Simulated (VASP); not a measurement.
# BaEuO2 (R-3m) in VASP: further runs, part 2 of 2

VASP 6.6.1. Earlier steps stand in the parts before.

**3. Single point, r2SCAN+U, collinear spin**

Input file POSCAR:

```
BaEuO2
1.0
    1.8762458300      1.0832510400      6.2584957900
   -1.8762458300      1.0832510400      6.2584957900
    0.0000000000     -2.1665020700      6.2584957900
Ba Eu O
1 1 2
Direct
    0.0000000000      0.0000000000      0.0000000000
    0.5000000000      0.5000000000      0.5000000000
    0.2396640000      0.2396640000      0.2396640000
    0.7603360000      0.7603360000      0.7603360000
```

Input file INCAR.step1:

```
SYSTEM = BaEuO2
ALGO = Normal ; EDIFF = 1E-4
ENCUT = 520 ; GGA = PE
ISMEAR = 0 ; ISPIN = 2
LASPH = .TRUE. ; LCHARG = .FALSE.
LDAU = .TRUE. ; LDAUJ = 0 0 0
LDAUL = -1 3 -1 ; LDAUTYPE = 2
LDAUU = 0 1 0 ; LMAXMIX = 6
LREAL = .FALSE. ; LWAVE = .TRUE.
MAGMOM = 0.03 7.3 -0.06 -0.06 ; NBANDS = 32
NELM = 150 ; PREC = Accurate
SIGMA = 0.05
```

Input file INCAR.step2:

```
SYSTEM = BaEuO2
ALGO = Normal ; EDIFF = 1E-7
ENCUT = 520 ; ISIF = 2
ISMEAR = 0 ; ISPIN = 2
ISTART = 1 ; LASPH = .TRUE.
LCHARG = .FALSE. ; LDAU = .TRUE.
LDAUJ = 0 0 0 ; LDAUL = -1 3 -1
LDAUPRINT = 1 ; LDAUTYPE = 2
LDAUU = 0 1 0 ; LMAXMIX = 6
LMIXTAU = .TRUE. ; LORBIT = 11
LREAL = .FALSE. ; LWAVE = .FALSE.
MAGMOM = 0.03 7.3 -0.06 -0.06 ; METAGGA = R2SCAN
NBANDS = 32 ; NELM = 150
PREC = Accurate ; SIGMA = 0.05
```

Input file KPOINTS:

```
k-points
0
G
  6 6 6
  0 0 0
```

Potentials or basis: VASP PAW PBE potentials, release 64 (Ba_sv, Eu, O).

On the command line:

```console
$ cat potpaw_PBE.64/Ba_sv/POTCAR potpaw_PBE.64/Eu/POTCAR potpaw_PBE.64/O/POTCAR > POTCAR
$ cp INCAR.step1 INCAR
$ mpirun -np 1 vasp_std > vasp.out
$ cp INCAR.step2 INCAR
$ mpirun -np 1 vasp_std > vasp.out
```

OUTCAR:

```text
SYSTEM = BaEuO2
   EDIFF = 1E-7
   ENCUT = 520
   ISIF = 2
   ISMEAR = 0
   ISPIN = 2
   ISTART = 1
   LASPH = .TRUE.
   LORBIT = 11
   LREAL = .FALSE.
   METAGGA = R2SCAN
   NELM = 150
   PREC = Accurate

 ion  position               nearest neighbor table
   1  0.000  0.000  0.000-   4 2.79   4 2.79   3 2.79   3 2.79   4 2.79   3 2.79   2 3.81   2 3.81
                             2 3.81   2 3.81   2 3.81   2 3.81
   2  0.500  0.500  0.500-   3 2.56   3 2.56   4 2.56   4 2.56   3 2.56   4 2.56   1 3.81   1 3.81
                             1 3.81   1 3.81   1 3.81   1 3.81
   3  0.240  0.240  0.240-   2 2.56   2 2.56   2 2.56   1 2.79   1 2.79   1 2.79
   4  0.760  0.760  0.760-   2 2.56   2 2.56   2 2.56   1 2.79   1 2.79   1 2.79

  LATTYP: Found a trigonal (rhomboedric) cell.
 ALAT       =     6.6228770775
 COS(alpha) =     0.8394848283

  Lattice vectors:

 A1 = (   1.8762458300,   1.0832510400,   6.2584957900)
 A2 = (  -1.8762458300,   1.0832510400,   6.2584957900)
 A3 = (   0.0000000000,  -2.1665020700,   6.2584957900)

Analysis of symmetry for initial positions (statically):
=====================================================================
 Subroutine PRICEL returns:
 Original cell was already a primitive cell.

 Routine SETGRP: Setting up the symmetry group for a
 trigonal (rhombohedral) supercell.

 Subroutine GETGRP returns: Found 12 space group operations
 (whereof 12 operations were pure point group operations)
 out of a pool of 12 trial point group operations.

The static configuration has the point symmetry D_3d.

Analysis of symmetry for dynamics (positions and initial velocities):
=====================================================================
 Subroutine PRICEL returns:
[... 210 lines left out ...]

 number of electron      38.9999998 magnetization       6.9163528

 Free energy of the ion-electron system (eV)
  ---------------------------------------------------
  ext. energy  EPLUGINS =         0.00000000
  ---------------------------------------------------
  free energy    TOTEN  =       -89.33864181 eV

  energy without entropy =      -89.33455243  energy(sigma->0) =      -89.33659712

 E-fermi :   4.4079     XC(G=0): -10.7541

 val. band max:        4.4042833034   @ k =   0.5000   0.5000   0.3333
 cond. band min:       4.4137038801   @ k =   0.3333   0.3333   0.3333
 fundamental gap:      0.0094205767
 Fermi energy:         4.4079468931

 spin component 1

 k-point     1 :       0.0000    0.0000    0.0000
  band No.  band energies     occupation
      1     -38.1600      1.00000
      2     -25.1215      1.00000
      3     -17.1242      1.00000
      4     -16.0696      1.00000
      5     -16.0696      1.00000
      6     -14.7446      1.00000
[... 1625 lines left out ...]
     30      11.5107      0.00000
     31      11.8199      0.00000

 [... further k-points ...]

 [bands above 31 left out]

------------------------ aborting loop because EDIFF is reached ----------------------------------------

  FORCE on cell =-STRESS in cart. coord.  units (eV):
  Direction    XX          YY          ZZ          XY          YZ          ZX
  --------------------------------------------------------------------------------------
  -------------------------------------------------------------------------------------
  Total       -1.0702029     -1.0702029     -1.0910148      0.0000000     -0.0000000      0.0000000
  in kB      -22.4665622    -22.4665623    -22.9034633      0.0000000     -0.0000000      0.0000000
  external PRESSURE =     -22.6121959 kB  Pullay stress =       0.0000000 kB

 VOLUME and BASIS-vectors are now :
 -----------------------------------------------------------------------------
  energy-cutoff  :      520.00
  volume of cell :       76.32
      direct lattice vectors                 reciprocal lattice vectors
     1.876245830  1.083251040  6.258495790     0.266489600  0.153857842  0.053260934
    -1.876245830  1.083251040  6.258495790    -0.266489600  0.153857842  0.053260934
     0.000000000 -2.166502070  6.258495790     0.000000000 -0.307715684  0.053260935

 POSITION                                       TOTAL-FORCE (eV/Angst)
 -----------------------------------------------------------------------------------
      0.00000      0.00000      0.00000         0.000000      0.000000     -0.000000
      0.00000      0.00000      9.38774         0.000000      0.000000      0.000000
      0.00000      0.00000      4.49981         0.000000     -0.000000     -0.012283
      0.00000      0.00000     14.27568         0.000000      0.000000      0.012283
 -----------------------------------------------------------------------------------
    total drift:                                0.000000      0.000000     -0.000000

  FREE ENERGIE OF THE ION-ELECTRON SYSTEM (eV)
  ---------------------------------------------------
  free  energy   TOTEN  =       -89.3386418060 eV

  energy  without entropy=      -89.3345524280  energy(sigma->0) =      -89.33659712

 total charge

# of ion       s       p       d       f       tot
--------------------------------------------------
    1        2.023   5.624   0.376   0.000   8.023
    2        2.039   5.817   0.313   6.640  14.809
    3        1.559   3.416   0.000   0.000   4.975
    4        1.559   3.416   0.000   0.000   4.975
--------------------------------------------------
tot          7.180  18.272   0.689   6.640  32.781

 magnetization (x)

# of ion       s       p       d       f       tot
--------------------------------------------------
    1        0.001   0.001   0.064   0.000   0.065
    2       -0.025  -0.188   0.068   6.595   6.451
    3       -0.003  -0.056   0.000   0.000  -0.059
    4       -0.003  -0.056   0.000   0.000  -0.059
--------------------------------------------------
tot         -0.029  -0.299   0.131   6.595   6.398
```

OSZICAR.step1:

```text
N       E                     dE             d eps       ncg     rms          rms(c)
DAV:   1     0.298349584977E+03    0.29835E+03   -0.15936E+04  6152   0.465E+03
DAV:   2     0.331900037875E+01   -0.29503E+03   -0.26297E+03  6384   0.562E+02
[... 11 lines left out ...]
DAV:  14    -0.335366749205E+02   -0.66564E-03   -0.46071E-03  7208   0.864E-01    0.807E-01
DAV:  15    -0.335376390842E+02   -0.96416E-03   -0.16231E-03  4960   0.784E-01    0.667E-01
DAV:  16    -0.335383285289E+02   -0.68944E-03   -0.75341E-04  4224   0.508E-01    0.602E-01
DAV:  17    -0.335387460203E+02   -0.41749E-03   -0.42868E-04  4024   0.384E-01    0.526E-01
DAV:  18    -0.335391637063E+02   -0.41769E-03   -0.15374E-03  6248   0.743E-01    0.252E-01
DAV:  19    -0.335390929880E+02    0.70718E-04   -0.29063E-04  4664   0.275E-01
   1 F= -.33539093E+02 E0= -.33537090E+02  d E =-.400670E-02  mag=     6.9171
```

It took 24 min on 1 thread of Intel Xeon 6975P-C (Granite Rapids), shared host; peak memory 0.59 GiB.

What came out:

```
Free energy                                           : -89.3386 eV
Pressure                                              : -2.3 GPa
Largest force                                         : 0.012 eV/Å
Net moment                                            : 6.92 μB per cell
Site moments                                          : Ba +0.07; Eu +6.45; O -0.06 μB
Valence electrons inside the program's atomic spheres : Ba 8.02; Eu 14.81; O 4.97
```

Forces on the atoms (eV/Å):
```
Ba   0.000  0.000  0.000
Eu   0.000  0.000  0.000
O    0.000  0.000 -0.012
O    0.000  0.000  0.012
```

Eigenvalues of the final occupation matrices:
| site | spin | trace | eigenvalues |
| --- | --- | --- | --- |
| site 2 f | 1 | 6.62 | 0.80 0.96 0.97 0.97 0.97 0.98 0.98 |
| site 2 f | 2 | 0.02 | 0.00 0.00 0.00 0.00 0.01 0.01 0.01 |

Caveat: the PAW data sets were made with another functional, which shifts forces and pressure a little; spin-orbit coupling is left out, which moves the levels of the heavy elements; a cell with one magnetic atom can't hold antiferromagnetic order, which such compounds often take.
